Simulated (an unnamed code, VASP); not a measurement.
# Cross-check of BAs between VASP and the unnamed code, part 2 of 2

Aim: how closely do two programs agree when they are given the same cell, functional and k mesh? The cell is taken from a series of runs on this material, whose earlier steps may have relaxed, scaled, displaced or heated it; both programs get it as it stands.

VASP 6.6.1 and the unnamed code.

So far: The structure; the unnamed code: zone-centre phonons, PBE, pair 1; VASP: zone-centre phonons, PBE, pair 1; Side by side.

## Step 5: unnamed code: zone-centre phonons, PBE, pair 2

Level of this step: the unnamed code beside VASP: Kohn-Sham DFT, plane waves, PBE (unnamed code).

Second derivatives magnify differences that forces hide, and they need a tight electronic threshold. The cell compared in this pair holds 28.22 Å³, against 28.02 Å³ for the pair before.

The cell is taken from a series of runs on this material, whose earlier steps may have relaxed, scaled, displaced or heated it; both programs get it as it stands.

input.yaml reads:

```yaml
crystal:
  lattice:
    - [0.0244769873, 2.4282803044, 2.3933733213]
    - [2.4282803044, 0.0244769873, 2.3933733213]
    - [2.4527572916, 2.4527572916, 0.0]
  atoms:
    - { symbol: B, position: [-0.0008174581, -0.0008174581, 0.0008174581] }
    - { symbol: As, position: [0.7508174581, 0.7508174581, 0.7491825419] }
kpoints:
  mp_grid: { grid: [12, 12, 12] }
hamiltonian:
  xc: pbe
  pseudopotentials: { kind: paw, paw: { folder: soft_1 } }
scf:
  occupations: { method: fixed }
output:
  eigenvalues: true
phonons:
  method: dfpt
```

On the command line:

```console
$ dft run input.yaml --threads 4 --pin off --max-ram 10240MiB --backend cpu --events-out ev --progress --plain --runs-dir out
```

Numbers of over 12 decimals in the logs are rounded to 6 here.

The log of the run:

```text
[...]
Crystal: 2 atoms, lattice volume = 28.222 Å³
Basis set: ecut = 420 eV, 535 PW (Γ), exchange–correlation on 48×48×48 points (8 copies of the dense FFT grid, shifted against one another)
Bands: 13, of which v1, the nominal top of the filled ones, is band 9 counted from 1 (8 counted from 0)
Symmetry: 4 space group operations
k-points: 476 of 1728 (irreducible under 2 space group operations, time reversal used)
[...]
k-point 1: bands = [... 5 lower, -4.8139, 9.0623, 9.9813, 9.9925, 13.4781, 13.6043, 13.8492, 15.0484]
  k-point 2: bands = [... 5 lower, -4.4923, 7.1843, 9.5366, 9.5686, 13.3934, 14.1624, 14.3966, 16.4561]
  k-point 475: bands = [... 5 lower, -0.8538, 1.9151, 6.0053, 6.2930, 11.3360, 11.7386, 21.1792, 21.2838]
[...]
ASR residual: 1.678e-4 → 0.000e0 eV/Å²; symmetrization residual: 3.951e-7 eV/Å²
  ASR residual per site (eV/Å²): 1.30e-5 1.68e-4
  Γ frequencies (cm⁻¹): 0.00 0.00 0.00 655.63 668.18 676.95
[...]
[key lines of the parts left out:]
SCF converged after 9 iterations
Free energy (F): -5012.102007 eV
Fermi energy:    10.250060 eV
```

It took 16 s on 4 threads of Arm Neoverse V2, shared host; peak memory 0.77 GiB.

## Step 6: VASP: zone-centre phonons, PBE, pair 2

The same cell, functional and mesh now go to VASP, with its own data sets.

INCAR reads:

```
SYSTEM = BAs
PREC = Accurate
ENCUT = 500
EDIFF = 1E-08
NELM = 120
ISMEAR = 0
SIGMA = 0.01
LREAL = .FALSE.
ALGO = Normal
GGA = PE
NBANDS = 10
LORBIT = 11
LWAVE = .FALSE.
LCHARG = .FALSE.
ISIF = 2
IBRION = 8
LASPH = .TRUE.
GGA_COMPAT = .FALSE.
EFERMI = MIDGAP
KPAR = 2
```

POSCAR reads:

```
BAs
1.0
    0.0244769873      2.4282803044      2.3933733213
    2.4282803044      0.0244769873      2.3933733213
    2.4527572916      2.4527572916      0.0000000000
B As
1 1
Direct
    0.9991825419      0.9991825419      0.0008174581
    0.7508174581      0.7508174581      0.7491825419
```

KPOINTS reads:

```
Automatic mesh
0
Gamma
12 12 12
0 0 0
```

PAW data sets: B and As (PBE family, release 64).

On the command line:

```console
$ mpirun -np 2 vasp_std
```

The log of the run:

```text
[... set-up lines as in an earlier step ...]
 entering main loop
       N       E                     dE             d eps       ncg     rms          rms(c)
DAV:   1     0.115147934746E+02    0.11515E+02   -0.37205E+03  5616   0.683E+02
DAV:   2    -0.113508583949E+02   -0.22866E+02   -0.21944E+02  7886   0.103E+02
DAV:   3    -0.119768983347E+02   -0.62604E+00   -0.62480E+00  6586   0.170E+01
DAV:   4    -0.119787669177E+02   -0.18686E-02   -0.18684E-02  6854   0.102E+00
[...]
DAV:  13    -0.114052624639E+02   -0.48783E-07   -0.75663E-08  7086   0.195E-03    0.988E-04
DAV:  14    -0.114052625745E+02   -0.11058E-06   -0.14438E-08  6120   0.868E-04    0.595E-05
DAV:  15    -0.114052625809E+02   -0.64216E-08   -0.40836E-10  3546   0.154E-04
   1 F= -.11405263E+02 E0= -.11405263E+02  d E =0.000000E+00
 Linear response reoptimize wavefunctions to high precision
DAV:   1    -0.114052625739E+02    0.70531E-08   -0.73837E-11  3978   0.567E-05
DAV:   2    -0.114052625739E+02   -0.26148E-11   -0.22792E-12  3332   0.118E-05
 Linear response DOF=           4
 Linear response progress:
[...]
RMM:   9    -0.368660351211E-01   -0.12766E-06    0.11834E-08 30954   0.435E-05    0.274E-06
RMM:  10    -0.368660229688E-01    0.12152E-07    0.21117E-08 30262   0.104E-05    0.139E-06
RMM:  11    -0.368660248204E-01   -0.18516E-08    0.13586E-08 27916   0.101E-05    0.223E-07
 first order change of Fermi-energy   0.22165E-04
 force on displaced ion       2 direction 1 : -15.643   0.502   0.000
 Linear response progress:
  Degree of freedom:   4/  4
       N       E                     dE             d eps       ncg     rms          rms(c)
RMM:   1    -0.386034192331E-01   -0.38603E-01    0.36097E-02 13319   0.113E+00
RMM:   2    -0.369203247812E-01    0.16831E-02   -0.91064E-04  8908   0.211E-01    0.919E-02
RMM:   3    -0.367776702230E-01    0.14265E-03   -0.22933E-05  9503   0.301E-02    0.547E-02
RMM:   4    -0.367648753292E-01    0.12795E-04   -0.30678E-05  9247   0.366E-02    0.374E-03
[...]
RMM:   9    -0.367622240216E-01   -0.80082E-07   -0.33272E-10 10159   0.342E-05    0.663E-06
RMM:  10    -0.367622399272E-01   -0.15906E-07   -0.82731E-10 10155   0.164E-05    0.759E-07
RMM:  11    -0.367622384336E-01    0.14935E-08   -0.76830E-10  8455   0.852E-06    0.309E-07
 first order change of Fermi-energy  -0.67092E+00
 force on displaced ion       2 direction 3 :  -0.000  -0.000 -15.719
 Linear response finished
```

Parts of OUTCAR (step 6):

```text
  Total       -0.3894355     -0.3894355      0.0966824     -0.4928753      0.0000000      0.0000000
  in kB      -22.1081393    -22.1081393      5.4886304    -27.9803842      0.0000000      0.0000000
  external PRESSURE =     -12.9092161 kB  Pullay stress =       0.0000000 kB

 POSITION                                       TOTAL-FORCE (eV/Angst)
 -----------------------------------------------------------------------------------
      2.45276      2.45276      4.78283        -0.000000     -0.000000     -0.004589
      3.67914      3.67914      3.59397         0.000000      0.000000      0.004589
 -----------------------------------------------------------------------------------
    total drift:                                0.000000      0.000000      0.000044

[... 1 part as in an earlier step ...]

[... 1 further part left out ...]
```

## Step 7: Comparison

What differs besides the data sets and the points named for the pairs above, as far as they apply: the data sets hold 18 valence electrons in the unnamed code (on its PAW soft_1 files) and 8 in VASP. Total energies have different zeros and are not compared.

Compared:

| quantity | unnamed code | VASP | difference |
| --- | --- | --- | --- |
| optical mode 1 (cm⁻¹) | 655.6 | 660.2 | -0.69 % |
| optical mode 2 (cm⁻¹) | 668.2 | 672.7 | -0.67 % |
| optical mode 3 (cm⁻¹) | 677.0 | 681.7 | -0.70 % |

Modes are paired by rising frequency, not by their patterns, so a pair may set unlike modes beside each other; they are those without the splitting of longitudinal modes.

## Step 8: What came out

```yaml
r_m_s_difference_of_the_optical_zone_centre_modes_each_program_s_sorted_by_frequency_zone_centre_phonons_pbe_pair_1: 4.7 cm⁻¹
difference_in_optical_mode_3_zone_centre_phonons_pbe_pair_1: -0.7 %
r_m_s_difference_of_the_optical_zone_centre_modes_each_program_s_sorted_by_frequency_zone_centre_phonons_pbe_pair_2: 4.6 cm⁻¹
difference_in_optical_mode_3_zone_centre_phonons_pbe_pair_2: -0.7 %
```

**Reading.** The r.m.s. difference of the optical zone-centre modes, each program's sorted by frequency is 4.7 cm⁻¹ (zone-centre phonons, PBE, pair 1). The data sets hold unlike numbers of valence electrons (18 in the unnamed code and 8 in VASP), so part of the differences may come from the potentials. Among the rows given in per cent, the largest difference of the zone-centre phonons, PBE, pair 1 pair is in optical mode 3, -0.7 %. Among the rows given in per cent, the largest difference of the zone-centre phonons, PBE, pair 2 pair is in optical mode 3, -0.7 %. How closely two codes agree says nothing of how well the functional describes the real material.

[Lines on the potential files, build, host, timing and source positions are cut from VASP's logs without a mark.]

[Logs are printed without paths, hosts, clocks, repeated set-up lines and the standing remarks that a program may print on its own settings, such as how far it seeks lower states.]

[Hosts, paths, dates, database ids (printed as entryN), source tags and the programs' standing remarks are cut or masked in the printed files.]

[VASP runs that did not converge can be left out without a line of their own.]
